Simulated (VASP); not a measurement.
A run of VASP 6.6.1 is set up as follows.

The input INCAR:

```
PREC     = Accurate       # precision mode
ENCUT    = 520            # plane-wave cutoff, eV
EDIFF    = 1E-7           # SCF threshold, eV
ISMEAR   = 0              # smearing method
SIGMA    = 0.02           # smearing width, eV
LREAL    = False          # projectors in reciprocal space
LASPH    = True           # aspherical terms in the spheres
NELM     = 100            # most SCF steps
ALGO     = Normal         # electronic algorithm
ISIF     = 2              # what is computed and relaxed
LWAVE    = False          # write WAVECAR
LCHARG   = True           # write CHGCAR
GGA      = PE             # functional
LELF     = True           # ELF
LVHAR    = True         
NBANDS   = 20             # bands
```

File KPOINTS:

```
regular mesh
0
Gamma
  6 6 10
```

Contents of POSCAR:

```
O
1.0
    4.7178563088      0.0000000000      0.0410384788
    0.0000000000      4.7356724554      0.0000000000
   -0.8889093416      0.0000000000      2.9665748378
O
4
Direct
    0.3659088243      0.6560535416      0.6931087286
    0.6340911757      0.6560535416      0.8068912714
    0.6340911757      0.3439464584      0.3068912714
    0.3659088243      0.3439464584      0.1931087286
```

Potentials or basis: VASP PAW PBE potentials, release 64 (O).

The run is started by

```sh
$ cat potpaw_PBE.64/O/POTCAR > POTCAR
$ mpirun -np 1 vasp_std > vasp.out
```

Question: What does it give for the band gap on the k mesh?

Answer: 1.28 eV, indirect (least direct gap 1.33 eV).

Question: What does it give for the pressure?

Answer: 2.2 GPa.

Stress tensor (GPa, compression positive):
```
 6.23  0.00  1.93
 0.00 -0.18  0.00
 1.93  0.00  0.41
```

Caveat: the standard files for N, O and F lose accuracy on very short bonds; spin is off for a triplet molecule; forces of over 1 eV/Å act on the atoms, so gaps and moduli don't describe the material at rest. A k mesh can miss the band edges.

Timing: the PBE single point behind this (4 atoms in its input) took 84 s of wall time on one MPI rank of Intel Xeon Platinum 8488C (Sapphire Rapids). The host was shared with other jobs, which can slow a run.
